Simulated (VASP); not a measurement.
A run of VASP 6.6.1 is set up as follows.

File INCAR:

```
  PREC = Accurate
  ENCUT = 520
  EDIFF = 1E-7
  ISMEAR = 0
  SIGMA = 0.012
  LREAL = False
  LASPH = True
  NELM = 150
  ALGO = Fast
  ISIF = 2
  LWAVE = False
  LCHARG = True
  ISPIN = 2
  MAGMOM = 0 1 0 0
  LORBIT = 11
  LMAXMIX = 4
  GGA = PE
  LELF = True
  LVHAR = True
  NBANDS = 26
```

Contents of KPOINTS:

```
regular mesh
0
Gamma
  7 8 8
```

File POSCAR:

```
YNiC2
1.0
    3.6105177600      0.0000000000      0.0000000000
    0.0000000000      2.2427958100      2.9912346600
    0.0000000000     -2.2427958100      2.9912346600
Y Ni C
1 1 2
Direct
    0.0000000000      0.0031364700      0.0031364700
    0.5000000000      0.6134320900      0.6134320900
    0.5000000000      0.1505910600      0.4558403800
    0.5000000000      0.4558403800      0.1505910600
```

Potentials or basis: VASP PAW PBE potentials, release 64 (Y_sv, Ni, C).

The run is started by

```console
$ cat potpaw_PBE.64/Y_sv/POTCAR potpaw_PBE.64/Ni/POTCAR potpaw_PBE.64/C/POTCAR > POTCAR
$ mpirun -np 1 vasp_std > vasp.out
```

Problem. Predict the net moment.

Solution. 0.00 μB per cell.

Problem. What does it give for the pressure?

Solution. 2.2 GPa.

Forces on the atoms (eV/Å):
```
Y    0.000  0.000 -0.009
Ni   0.000  0.000  0.073
C    0.000 -0.095 -0.032
C    0.000  0.095 -0.032
```

Run time: the PBE single point behind this (4 atoms in its input) took 2.1 min on one MPI rank of Intel Xeon 6975P-C (Granite Rapids). The host was shared with other jobs, which can slow a run.
